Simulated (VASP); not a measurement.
# LaBi (Fm-3m) in VASP: single point with r2SCAN

Aim: the single point of LaBi with r2SCAN.

All numbers are computed with VASP 6.6.1; they aren't measurements. Logs are shortened: lines on timing, memory, paths and dates and some standing lists are left out, and cuts for length are marked.

## Step 1: The cell of the first run

It takes space group Fm-3m (No. 225, cubic). Conventional cell: a = 6.661 Å, b = 6.661 Å, c = 6.661 Å, α = 90.00°, β = 90.00°, γ = 90.00°. Within 4.4 Å of La (site symmetry m-3m) lie 6 Bi at 3.33 Å. Within 4.4 Å of Bi (site symmetry m-3m) lie 6 La at 3.33 Å.

## Step 2: Single point, r2SCAN

POSCAR

```
LaBi
1.0
    0.0000000000      3.3303578467      3.3303578467
    3.3303578467      0.0000000000      3.3303578467
    3.3303578467      3.3303578467      0.0000000000
La Bi
1 1
Direct
    0.0000000000      0.0000000000      0.0000000000
    0.5000000000      0.5000000000      0.5000000000
```

INCAR.step1

```
PREC = Accurate
ENCUT = 550
ISMEAR = 0
SIGMA = 0.1
LREAL = F
LASPH = T
NELM = 200
NBANDS = 20
GGA = PE
ALGO = Normal
EDIFF = 1E-5
LWAVE = T
LCHARG = F
GGA_COMPAT = F
LMAXMIX = 6
```

INCAR.step2

```
PREC = Accurate
ENCUT = 550
EDIFF = 1E-6
ISMEAR = 0
SIGMA = 0.1
LREAL = F
LASPH = T
NELM = 200
ALGO = Normal
ISIF = 2
LWAVE = F
LCHARG = T
METAGGA = R2SCAN
LMIXTAU = T
LELF = T
LVHAR = T
NBANDS = 20
ISTART = 1
GGA_COMPAT = F
LMAXMIX = 6
```

KPOINTS

```
Automatic mesh
0
Gamma
  12 12 12
```

Potentials or basis: VASP PAW PBE potentials, release 64 (La, Bi_d).

The run is started by

```sh
cat potpaw_PBE.64/La/POTCAR potpaw_PBE.64/Bi_d/POTCAR > POTCAR
cp INCAR.step1 INCAR
mpirun -np 1 vasp_std > vasp.out
cp INCAR.step2 INCAR
mpirun -np 1 vasp_std > vasp.out
```

OUTCAR:

```text
PREC = Accurate
   ENCUT = 550
   EDIFF = 1E-6
   ISMEAR = 0
   LREAL = F
   LASPH = T
   NELM = 200
   ISIF = 2
   METAGGA = R2SCAN
   ISTART = 1

 ion  position               nearest neighbor table
   1  0.000  0.000  0.000-   2 3.33   2 3.33   2 3.33   2 3.33   2 3.33   2 3.33
   2  0.500  0.500  0.500-   1 3.33   1 3.33   1 3.33   1 3.33   1 3.33   1 3.33

  LATTYP: Found a face centered cubic cell.
 ALAT       =     6.6607156934

  Lattice vectors:

 A1 = (   0.0000000000,   3.3303578467,   3.3303578467)
 A2 = (   3.3303578467,   0.0000000000,   3.3303578467)
 A3 = (   3.3303578467,   3.3303578467,   0.0000000000)

Analysis of symmetry for initial positions (statically):
=====================================================================
 Subroutine PRICEL returns:
 Original cell was already a primitive cell.

 Routine SETGRP: Setting up the symmetry group for a
 face centered cubic supercell.

 Subroutine GETGRP returns: Found 48 space group operations
 (whereof 48 operations were pure point group operations)
 out of a pool of 48 trial point group operations.

The static configuration has the point symmetry O_h .

Analysis of symmetry for dynamics (positions and initial velocities):
=====================================================================
 Subroutine PRICEL returns:
 Original cell was already a primitive cell.

 Routine SETGRP: Setting up the symmetry group for a
 face centered cubic supercell.

 Subroutine GETGRP returns: Found 48 space group operations
 (whereof 48 operations were pure point group operations)
 out of a pool of 48 trial point group operations.

The dynamic configuration has the point symmetry O_h .

 Subroutine INISYM returns: Found 48 space group operations
 (whereof 48 operations are pure point group operations),
 and found     1 'primitive' translations

----------------------------------------------------------------------------------------

                                     Primitive cell

  volume of cell :      73.8759

  direct lattice vectors                    reciprocal lattice vectors
     0.000000000  3.330357847  3.330357847    -0.150134017  0.150134017  0.150134017
     3.330357847  0.000000000  3.330357847     0.150134017 -0.150134017  0.150134017
     3.330357847  3.330357847  0.000000000     0.150134017  0.150134017 -0.150134017

  length of vectors
     4.709837234  4.709837234  4.709837234     0.260039745  0.260039745  0.260039745

  position of ions in fractional coordinates (direct lattice)
     0.000000000  0.000000000  0.000000000
     0.500000000  0.500000000  0.500000000

  ion indices of the primitive-cell ions
   primitive index   ion index
                 1           1
                 2           2

----------------------------------------------------------------------------------------

 KPOINTS: Automatic mesh

Automatic generation of k-mesh.
 Grid dimensions read from file:
 generate k-points for:   12   12   12

 Generating k-lattice:

  Cartesian coordinates                     Fractional coordinates (reciprocal lattice)
    -0.012511168  0.012511168  0.012511168     0.083333333  0.000000000  0.000000000
     0.012511168 -0.012511168  0.012511168     0.000000000  0.083333333  0.000000000
     0.012511168  0.012511168 -0.012511168     0.000000000  0.000000000  0.083333333

  Length of vectors
     0.021669979  0.021669979  0.021669979

  Shift w.r.t. Gamma in fractional coordinates (k-lattice)
     0.000000000  0.000000000  0.000000000

 Subroutine IBZKPT returns following result:
 ===========================================

 Found     72 irreducible k-points:

 Following reciprocal coordinates:
            Coordinates               Weight
  0.000000  0.000000  0.000000      1.000000
  0.083333  0.000000  0.000000      8.000000
  0.166667  0.000000  0.000000      8.000000
  0.250000  0.000000  0.000000      8.000000
  0.333333  0.000000  0.000000      8.000000
  0.416667  0.000000  0.000000      8.000000
[... 16 lines left out ...]
  0.500000  0.166667  0.000000     24.000000
 -0.416667  0.166667  0.000000     24.000000
 [... further k-points ...]
   k-points           NKPTS =     72   k-points in BZ     NKDIM =     72   number of bands    NBANDS=     20
   number of dos      NEDOS =    301   number of ions     NIONS =      2
   total plane-waves  NPLWV =  46656
   dimension x,y,z NGX =    36 NGY =   36 NGZ =   36
   dimension x,y,z NGXF=    72 NGYF=   72 NGZF=   72
   ions per type =               1   1
   NGX,Y,Z   is equivalent  to a cutoff of  12.71, 12.71, 12.71 a.u.
   NGXF,Y,Z  is equivalent  to a cutoff of  25.41, 25.41, 25.41 a.u.
 SYSTEM =  unknown system
   PREC   = accura    normal or accurate (medium, high low for compatibility)
   ISTART =      1    job   : 0-new  1-cont  2-samecut
   ICHARG =      0    charge: 1-file 2-atom 10-const
   ISPIN  =      1    spin polarized calculation?
   LNONCOLLINEAR =      F non collinear calculations
   LSORBIT =      F    spin-orbit coupling
   LASPH  =      T    aspherical Exc in radial PAW
   ENCUT  =  550.0 eV  40.42 Ry    6.36 a.u.   9.01  9.01  9.01*2*pi/ulx,y,z
   NELM   =    200;   NELMIN=  2; NELMDL=  0     # of ELM steps
   EDIFF  = 0.1E-05   stopping-criterion for ELM
   LREAL  =      F    real-space projection
   EDIFFG = 0.1E-04   stopping-criterion for IOM
   NSW    =      0    number of steps for IOM
   IBRION =     -1    ionic relax: 0-MD 1-quasi-New 2-CG
   NFREE  =      0    steps in history (QN), initial steepest desc. (CG)
   ISIF   =      2    stress and relaxation
   ISYM   =      2    0-nonsym 1-usesym 2-fastsym
   POTIM  = 0.5000    time-step for ionic-motion
   TEBEG  =    0.0;   TEEND  =   0.0 temperature during run
   PSTRESS=    0.0 pullay stress
   NELECT =      26.0000    total number of electrons
   NUPDOWN=      -1.0000    fix difference up-down
   EMIN   =  10.00;   EMAX   =-10.00  energy-range for DOS
   EFERMI =   0.00;   METHOD = LEGACY
   ISMEAR =     0;   SIGMA  =   0.10  broadening in eV -4-tet -1-fermi 0-gaus
   EFERMI_NEDOS =   21; number of points for ismear=-14 and -15
   IALGO  =     38    algorithm
   IMIX   =      4    mixing-type and parameters
     AMIX     =   0.40;   BMIX     =  1.00
     AMIX_MAG =   1.60;   BMIX_MAG =  1.00
  volume/ion in A,a.u.               =      36.94       249.27
  Fermi-wavevector in a.u.,A,eV,Ry     =   1.155842  2.184224 18.176978  1.335970
  Thomas-Fermi vector in A             =   2.292467
   LORBIT       =      0    0 simple, 1 ext, 2 COOP (PROOUT), +10 PAW based schemes
   METAGGA = R2SCAN    functional components
   LHFCALC =     F    Hartree Fock is set to
   AEXX    =    0.0000 exact exchange contribution
   IVDW    =     0    specifies the selected vdW correction
   LEPSILON=     F    determine dielectric tensor
   LRPA    =     F    only Hartree local field effects (RPA)
 non-spin polarized calculation
 Gauss-broadening in eV      SIGMA  =   0.10
  energy-cutoff  :      550.00
  volume of cell :       73.88
 maximum number of plane-waves:      2200
   NGX = 17   NGY = 17   NGZ = 17

 number of electron      26.0000006 magnetization

 Free energy of the ion-electron system (eV)
  ---------------------------------------------------
  ext. energy  EPLUGINS =         0.00000000
  ---------------------------------------------------
  free energy    TOTEN  =       -90.88634663 eV

  energy without entropy =      -90.88570387  energy(sigma->0) =      -90.88602525

 E-fermi :   6.6130     XC(G=0):  -9.9623

 val. band max:        6.6101111392   @ k =   0.4167   0.4167   0.0000
 cond. band min:       6.7206594675   @ k =   0.0000   0.0000   0.0000
 fundamental gap:      0.1105483283
 Fermi energy:         6.6130120607

 k-point     1 :       0.0000    0.0000    0.0000
  band No.  band energies     occupation
      1     -27.5358      2.00000
      2     -15.6432      2.00000
      3     -15.6432      2.00000
      4     -15.5913      2.00000
      5     -15.5913      2.00000
      6     -15.5913      2.00000
[... 12 lines left out ...]
     19       8.6154      0.00000
     20       8.9213      0.00000

 k-point     2 :       0.0833    0.0000    0.0000
  band No.  band energies     occupation
      1     -27.5349      2.00000
      2     -15.6445      2.00000
      3     -15.6445      2.00000
      4     -15.5913      2.00000
      5     -15.5909      2.00000
      6     -15.5909      2.00000
[... 12 lines left out ...]
     19       8.6992      0.00000
     20       8.9265      0.00000

 k-point     3 :       0.1667    0.0000    0.0000
  band No.  band energies     occupation
      1     -27.5324      2.00000
      2     -15.6481      2.00000
      3     -15.6481      2.00000
      4     -15.5912      2.00000
      5     -15.5899      2.00000
      6     -15.5899      2.00000
[... 12 lines left out ...]
     19       8.7841      0.00000
     20       8.9241      0.00000

 k-point     4 :       0.2500    0.0000    0.0000
  band No.  band energies     occupation
      1     -27.5289      2.00000
      2     -15.6530      2.00000
      3     -15.6530      2.00000
      4     -15.5912      2.00000
      5     -15.5884      2.00000
      6     -15.5884      2.00000
[... 12 lines left out ...]
     19       8.8264      0.00000
     20       8.9270      0.00000

 k-point     5 :       0.3333    0.0000    0.0000
  band No.  band energies     occupation
      1     -27.5254      2.00000
      2     -15.6580      2.00000
      3     -15.6580      2.00000
      4     -15.5912      2.00000
      5     -15.5868      2.00000
      6     -15.5868      2.00000
[... 12 lines left out ...]
     19       8.8652      0.00000
     20       8.9298      0.00000
[... 353 lines left out ...]
      6     -15.5859      2.00000
[... 12 lines left out ...]
     19       8.8456      0.00000
     20       8.9477      0.00000

 k-point    22 :       0.4167    0.1667    0.0000
  band No.  band energies     occupation
      1     -27.5232      2.00000
      2     -15.6566      2.00000
      3     -15.6516      2.00000
      4     -15.5913      2.00000
      5     -15.5860      2.00000
      6     -15.5846      2.00000
[... 12 lines left out ...]
     19       8.8688      0.00000
     20       8.9321      0.00000

 k-point    23 :       0.5000    0.1667    0.0000
  band No.  band energies     occupation
      1     -27.5214      2.00000
      2     -15.6568      2.00000
      3     -15.6553      2.00000
      4     -15.5904      2.00000
      5     -15.5857      2.00000
      6     -15.5840      2.00000
[... 12 lines left out ...]
     19       8.8797      0.00000
     20       8.9216      0.00000

 k-point    24 :      -0.4167    0.1667    0.0000
  band No.  band energies     occupation
      1     -27.5212      2.00000
      2     -15.6608      2.00000
      3     -15.6532      2.00000
      4     -15.5898      2.00000
      5     -15.5859      2.00000
      6     -15.5843      2.00000
[... 12 lines left out ...]
     19       8.8812      0.00000
     20       8.9150      0.00000

 [... further k-points ...]

------------------------ aborting loop because EDIFF is reached ----------------------------------------

  FORCE on cell =-STRESS in cart. coord.  units (eV):
  Direction    XX          YY          ZZ          XY          YZ          ZX
  --------------------------------------------------------------------------------------
  -------------------------------------------------------------------------------------
  Total       -0.0693953     -0.0693953     -0.0693953      0.0000000      0.0000000     -0.0000000
  in kB       -1.5050046     -1.5050046     -1.5050046      0.0000000      0.0000000     -0.0000000
  external PRESSURE =      -1.5050046 kB  Pullay stress =       0.0000000 kB

 VOLUME and BASIS-vectors are now :
 -----------------------------------------------------------------------------
  energy-cutoff  :      550.00
  volume of cell :       73.88
      direct lattice vectors                 reciprocal lattice vectors
     0.000000000  3.330357847  3.330357847    -0.150134017  0.150134017  0.150134017
     3.330357847  0.000000000  3.330357847     0.150134017 -0.150134017  0.150134017
     3.330357847  3.330357847  0.000000000     0.150134017  0.150134017 -0.150134017

 POSITION                                       TOTAL-FORCE (eV/Angst)
 -----------------------------------------------------------------------------------
      0.00000      0.00000      0.00000        -0.000000     -0.000000     -0.000000
      3.33036      3.33036      3.33036         0.000000      0.000000      0.000000
 -----------------------------------------------------------------------------------
    total drift:                                0.000000      0.000000      0.000000

  FREE ENERGIE OF THE ION-ELECTRON SYSTEM (eV)
  ---------------------------------------------------
  free  energy   TOTEN  =       -90.8863466300 eV

  energy  without entropy=      -90.8857038708  energy(sigma->0) =      -90.88602525
```

Run time: 8.7 min. Hardware: 1 thread of Intel Xeon 8481C, shared host; peak memory 0.32 GiB.

What came out:

| Property | Result |
| --- | --- |
| Free energy | -90.8863 eV |
| Pressure | -0.2 GPa |
| Band gap on the k mesh | zero (bands 13 and 14 overlap by 0.17 eV) |

Caveat: the PAW data sets were made with another functional, which shifts forces and pressure a little; spin-orbit coupling is left out, which moves the levels of the heavy elements.

The gap in the log of VASP goes by the Fermi energy; the results here count the filled bands.